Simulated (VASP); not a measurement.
# LiBr (Fm-3m) in VASP: single point with LDA

Aim: the single point of LiBr with LDA.

Everything below comes from runs of VASP 6.6.1. Logs are shortened: lines on timing, memory, paths and dates and some standing lists are left out, and cuts for length are marked.

**1. The cell of the first run**

The structure is cubic, space group Fm-3m (No. 225). Conventional cell: a = 5.283 Å, b = 5.283 Å, c = 5.283 Å, α = 90.00°, β = 90.00°, γ = 90.00°. Within 3.5 Å of Li (site symmetry m-3m) lie 6 Br at 2.64 Å. Br (site symmetry m-3m) has 6 Li at 2.64 Å within 3.5 Å.

**2. Single point, LDA (volume scaled by 0.985)**

INCAR reads:

```
PREC = Accurate ; ENCUT = 520
EDIFF = 1E-6 ; ISMEAR = 0
SIGMA = 0.01 ; LREAL = F
LASPH = T ; NELM = 80
ALGO = Normal ; ISIF = 2
LWAVE = F ; LCHARG = F
GGA = CA ; NBANDS = 12
```

KPOINTS reads:

```
Automatic mesh
0
Gamma
  8 8 8
```

POSCAR reads:

```
LiBr
1.0
    0.0000000000      2.6416348949      2.6416348949
    2.6416348949      0.0000000000      2.6416348949
    2.6416348949      2.6416348949      0.0000000000
Li Br
1 1
Direct
    0.0000000000      0.0000000000      0.0000000000
    0.5000000000      0.5000000000      0.5000000000
```

Potentials or basis: VASP PAW LDA potentials, release 64 (Li_sv, Br).

Command:

```
$ cat potpaw_LDA.64/Li_sv/POTCAR potpaw_LDA.64/Br/POTCAR > POTCAR
$ mpirun -np 1 vasp_std > vasp.out
```

OUTCAR:

```text
PREC = Accurate
   ENCUT = 520
   EDIFF = 1E-6
   ISMEAR = 0
   LREAL = F
   LASPH = T
   NELM = 80
   ISIF = 2
   GGA = CA

 ion  position               nearest neighbor table
   1  0.000  0.000  0.000-   2 2.64   2 2.64   2 2.64   2 2.64   2 2.64   2 2.64
   2  0.500  0.500  0.500-   1 2.64   1 2.64   1 2.64   1 2.64   1 2.64   1 2.64

  LATTYP: Found a face centered cubic cell.
 ALAT       =     5.2832697898

  Lattice vectors:

 A1 = (   0.0000000000,   2.6416348949,   2.6416348949)
 A2 = (   2.6416348949,   0.0000000000,   2.6416348949)
 A3 = (   2.6416348949,   2.6416348949,   0.0000000000)

Analysis of symmetry for initial positions (statically):
=====================================================================
 Subroutine PRICEL returns:
 Original cell was already a primitive cell.

 Routine SETGRP: Setting up the symmetry group for a
 face centered cubic supercell.

 Subroutine GETGRP returns: Found 48 space group operations
 (whereof 48 operations were pure point group operations)
 out of a pool of 48 trial point group operations.

The static configuration has the point symmetry O_h .

Analysis of symmetry for dynamics (positions and initial velocities):
=====================================================================
 Subroutine PRICEL returns:
 Original cell was already a primitive cell.

 Routine SETGRP: Setting up the symmetry group for a
 face centered cubic supercell.

 Subroutine GETGRP returns: Found 48 space group operations
 (whereof 48 operations were pure point group operations)
 out of a pool of 48 trial point group operations.

The dynamic configuration has the point symmetry O_h .

 Subroutine INISYM returns: Found 48 space group operations
 (whereof 48 operations are pure point group operations),
 and found     1 'primitive' translations

----------------------------------------------------------------------------------------

                                     Primitive cell

  volume of cell :      36.8679

  direct lattice vectors                    reciprocal lattice vectors
     0.000000000  2.641634895  2.641634895    -0.189276724  0.189276724  0.189276724
     2.641634895  0.000000000  2.641634895     0.189276724 -0.189276724  0.189276724
     2.641634895  2.641634895  0.000000000     0.189276724  0.189276724 -0.189276724

  length of vectors
     3.735835895  3.735835895  3.735835895     0.327836903  0.327836903  0.327836903

  position of ions in fractional coordinates (direct lattice)
     0.000000000  0.000000000  0.000000000
     0.500000000  0.500000000  0.500000000

  ion indices of the primitive-cell ions
   primitive index   ion index
                 1           1
                 2           2

----------------------------------------------------------------------------------------

 KPOINTS: Automatic mesh

Automatic generation of k-mesh.
 Grid dimensions read from file:
 generate k-points for:    8    8    8

 Generating k-lattice:

  Cartesian coordinates                     Fractional coordinates (reciprocal lattice)
    -0.023659591  0.023659591  0.023659591     0.125000000  0.000000000  0.000000000
     0.023659591 -0.023659591  0.023659591     0.000000000  0.125000000  0.000000000
     0.023659591  0.023659591 -0.023659591     0.000000000  0.000000000  0.125000000

  Length of vectors
     0.040979613  0.040979613  0.040979613

  Shift w.r.t. Gamma in fractional coordinates (k-lattice)
     0.000000000  0.000000000  0.000000000

 Subroutine IBZKPT returns following result:
 ===========================================

 Found     29 irreducible k-points:

 Following reciprocal coordinates:
            Coordinates               Weight
  0.000000  0.000000  0.000000      1.000000
  0.125000  0.000000  0.000000      8.000000
  0.250000  0.000000  0.000000      8.000000
  0.375000  0.000000  0.000000      8.000000
  0.500000  0.000000  0.000000      4.000000
  0.125000  0.125000  0.000000      6.000000
[... 16 lines left out ...]
  0.500000  0.250000  0.125000     48.000000
 -0.375000  0.250000  0.125000     24.000000
 [... further k-points ...]
   k-points           NKPTS =     29   k-points in BZ     NKDIM =     29   number of bands    NBANDS=     12
   number of dos      NEDOS =    301   number of ions     NIONS =      2
   total plane-waves  NPLWV =  21952
   dimension x,y,z NGX =    28 NGY =   28 NGZ =   28
   dimension x,y,z NGXF=    56 NGYF=   56 NGZF=   56
   ions per type =               1   1
   NGX,Y,Z   is equivalent  to a cutoff of  12.46, 12.46, 12.46 a.u.
   NGXF,Y,Z  is equivalent  to a cutoff of  24.92, 24.92, 24.92 a.u.
 SYSTEM =  unknown system
   PREC   = accura    normal or accurate (medium, high low for compatibility)
   ISTART =      0    job   : 0-new  1-cont  2-samecut
   ICHARG =      2    charge: 1-file 2-atom 10-const
   ISPIN  =      1    spin polarized calculation?
   LNONCOLLINEAR =      F non collinear calculations
   LSORBIT =      F    spin-orbit coupling
   LASPH  =      T    aspherical Exc in radial PAW
   ENCUT  =  520.0 eV  38.22 Ry    6.18 a.u.   6.95  6.95  6.95*2*pi/ulx,y,z
   NELM   =     80;   NELMIN=  2; NELMDL= -5     # of ELM steps
   EDIFF  = 0.1E-05   stopping-criterion for ELM
   LREAL  =      F    real-space projection
   EDIFFG = 0.1E-04   stopping-criterion for IOM
   NSW    =      0    number of steps for IOM
   IBRION =     -1    ionic relax: 0-MD 1-quasi-New 2-CG
   NFREE  =      0    steps in history (QN), initial steepest desc. (CG)
   ISIF   =      2    stress and relaxation
   ISYM   =      2    0-nonsym 1-usesym 2-fastsym
   POTIM  = 0.5000    time-step for ionic-motion
   TEBEG  =    0.0;   TEEND  =   0.0 temperature during run
   PSTRESS=    0.0 pullay stress
   NELECT =      10.0000    total number of electrons
   NUPDOWN=      -1.0000    fix difference up-down
   EMIN   =  10.00;   EMAX   =-10.00  energy-range for DOS
   EFERMI =   0.00;   METHOD = LEGACY
   ISMEAR =     0;   SIGMA  =   0.01  broadening in eV -4-tet -1-fermi 0-gaus
   EFERMI_NEDOS =   21; number of points for ismear=-14 and -15
   IALGO  =     38    algorithm
   IMIX   =      4    mixing-type and parameters
     AMIX     =   0.40;   BMIX     =  1.00
     AMIX_MAG =   1.60;   BMIX_MAG =  1.00
  volume/ion in A,a.u.               =      18.43       124.40
  Fermi-wavevector in a.u.,A,eV,Ry     =   1.059722  2.002585 15.279495  1.123011
  Thomas-Fermi vector in A             =   2.195078
   LORBIT       =      0    0 simple, 1 ext, 2 COOP (PROOUT), +10 PAW based schemes
   GGA     = CA    functional components
   LHFCALC =     F    Hartree Fock is set to
   AEXX    =    0.0000 exact exchange contribution
   IVDW    =     0    specifies the selected vdW correction
   LEPSILON=     F    determine dielectric tensor
   LRPA    =     F    only Hartree local field effects (RPA)
 non-spin polarized calculation
 Gauss-broadening in eV      SIGMA  =   0.01
  energy-cutoff  :      520.00
  volume of cell :       36.87
 maximum number of plane-waves:      1002
   NGX = 13   NGY = 13   NGZ = 13

 number of electron      10.0000002 magnetization

 Free energy of the ion-electron system (eV)
  ---------------------------------------------------
  ext. energy  EPLUGINS =         0.00000000
  ---------------------------------------------------
  free energy    TOTEN  =        -7.37343696 eV

  energy without entropy =       -7.37343696  energy(sigma->0) =       -7.37343696

 E-fermi :   1.3077     XC(G=0):  -9.2912

 val. band max:        1.2237798130   @ k =   0.0000   0.0000   0.0000
 cond. band min:       6.4795363258   @ k =   0.0000   0.0000   0.0000
 fundamental gap:      5.2557565128
 Fermi energy:         1.3076825063

 k-point     1 :       0.0000    0.0000    0.0000
  band No.  band energies     occupation
      1     -41.9863      2.00000
      2     -12.6900      2.00000
      3       1.2238      2.00000
      4       1.2238      2.00000
      5       1.2238      2.00000
      6       6.4795      0.00000
      7      11.6665      0.00000
      8      11.6665      0.00000
      9      11.6665      0.00000
     10      13.6702      0.00000
     11      13.6702      0.00000
     12      13.6702      0.00000

 k-point     2 :       0.1250    0.0000    0.0000
  band No.  band energies     occupation
      1     -41.9859      2.00000
      2     -12.6063      2.00000
      3       0.5130      2.00000
      4       1.1706      2.00000
      5       1.1706      2.00000
      6       7.0195      0.00000
      7      10.9454      0.00000
      8      11.5289      0.00000
      9      11.5289      0.00000
     10      12.7010      0.00000
     11      12.7010      0.00000
     12      14.0541      0.00000

 k-point     3 :       0.2500    0.0000    0.0000
  band No.  band energies     occupation
      1     -41.9852      2.00000
      2     -12.3917      2.00000
      3      -0.8003      2.00000
      4       1.0512      2.00000
      5       1.0512      2.00000
      6       7.2632      0.00000
      7      10.3178      0.00000
      8      10.3178      0.00000
      9      11.3054      0.00000
     10      13.7157      0.00000
     11      13.7157      0.00000
     12      14.4998      0.00000
[... 286 lines left out ...]
 k-point    23 :       0.5000    0.2500    0.1250
  band No.  band energies     occupation
      1     -41.9839      2.00000
      2     -12.0111      2.00000
      3      -1.6722      2.00000
      4      -0.3586      2.00000
      5       0.5728      2.00000
      6       8.4313      0.00000
      7       9.0994      0.00000
      8      10.3912      0.00000
      9      11.6782      0.00000
     10      14.2899      0.00000
     11      17.0675      0.00000
     12      17.5753      0.00000

 k-point    24 :      -0.3750    0.2500    0.1250
  band No.  band energies     occupation
      1     -41.9836      2.00000
      2     -11.9210      2.00000
      3      -1.9504      2.00000
      4      -0.4743      2.00000
      5       0.4568      2.00000
      6       8.2229      0.00000
      7       9.0847      0.00000
      8      10.4993      0.00000
      9      12.4605      0.00000
     10      15.0896      0.00000
     11      15.6627      0.00000
     12      18.4688      0.00000

 [... further k-points ...]

------------------------ aborting loop because EDIFF is reached ----------------------------------------

  FORCE on cell =-STRESS in cart. coord.  units (eV):
  Direction    XX          YY          ZZ          XY          YZ          ZX
  --------------------------------------------------------------------------------------
  -------------------------------------------------------------------------------------
  Total        0.1238178      0.1238178      0.1238178     -0.0000000      0.0000000     -0.0000000
  in kB        5.3807794      5.3807794      5.3807794     -0.0000000      0.0000000     -0.0000000
  external PRESSURE =       5.3807794 kB  Pullay stress =       0.0000000 kB

 VOLUME and BASIS-vectors are now :
 -----------------------------------------------------------------------------
  energy-cutoff  :      520.00
  volume of cell :       36.87
      direct lattice vectors                 reciprocal lattice vectors
     0.000000000  2.641634895  2.641634895    -0.189276724  0.189276724  0.189276724
     2.641634895  0.000000000  2.641634895     0.189276724 -0.189276724  0.189276724
     2.641634895  2.641634895  0.000000000     0.189276724  0.189276724 -0.189276724

 POSITION                                       TOTAL-FORCE (eV/Angst)
 -----------------------------------------------------------------------------------
      0.00000      0.00000      0.00000         0.000000     -0.000000     -0.000000
      2.64163      2.64163      2.64163         0.000000      0.000000      0.000000
 -----------------------------------------------------------------------------------
    total drift:                                0.000000      0.000000      0.000000

  FREE ENERGIE OF THE ION-ELECTRON SYSTEM (eV)
  ---------------------------------------------------
  free  energy   TOTEN  =        -7.3734369591 eV

  energy  without entropy=       -7.3734369591  energy(sigma->0) =       -7.37343696
```

It took 8.5 s on 1 thread of Intel Xeon 6975P-C, shared host; peak memory 0.14 GiB.

Results:

```yaml
Free_energy: -7.3734 eV
Band_gap_on_the_k_mesh: 5.26 eV, direct
```

Levels at points of the mesh, in eV from the valence-band top:
```csv
k point,band 1,band 2,band 3,band 4,band 5,band 6,band 7,band 8,band 9,band 10
"(0.00, 0.00, 0.00)",-43.21,-13.91,0.00,0.00,0.00,5.26,10.44,10.44,10.44,12.45
"(0.50, 0.00, 0.00)",-43.21,-13.27,-3.48,-0.32,-0.32,5.41,7.89,7.89,12.81,14.31
"(0.50, 0.50, 0.00)",-43.21,-13.00,-3.56,-1.43,-1.43,6.26,6.69,12.41,12.95,12.95
```

Caveat: the cutoff is under 1.25 times the usual one of these potentials, so pressure, stress and relaxed cells hold a basis-set (Pulay) error. A k mesh can miss the band edges.
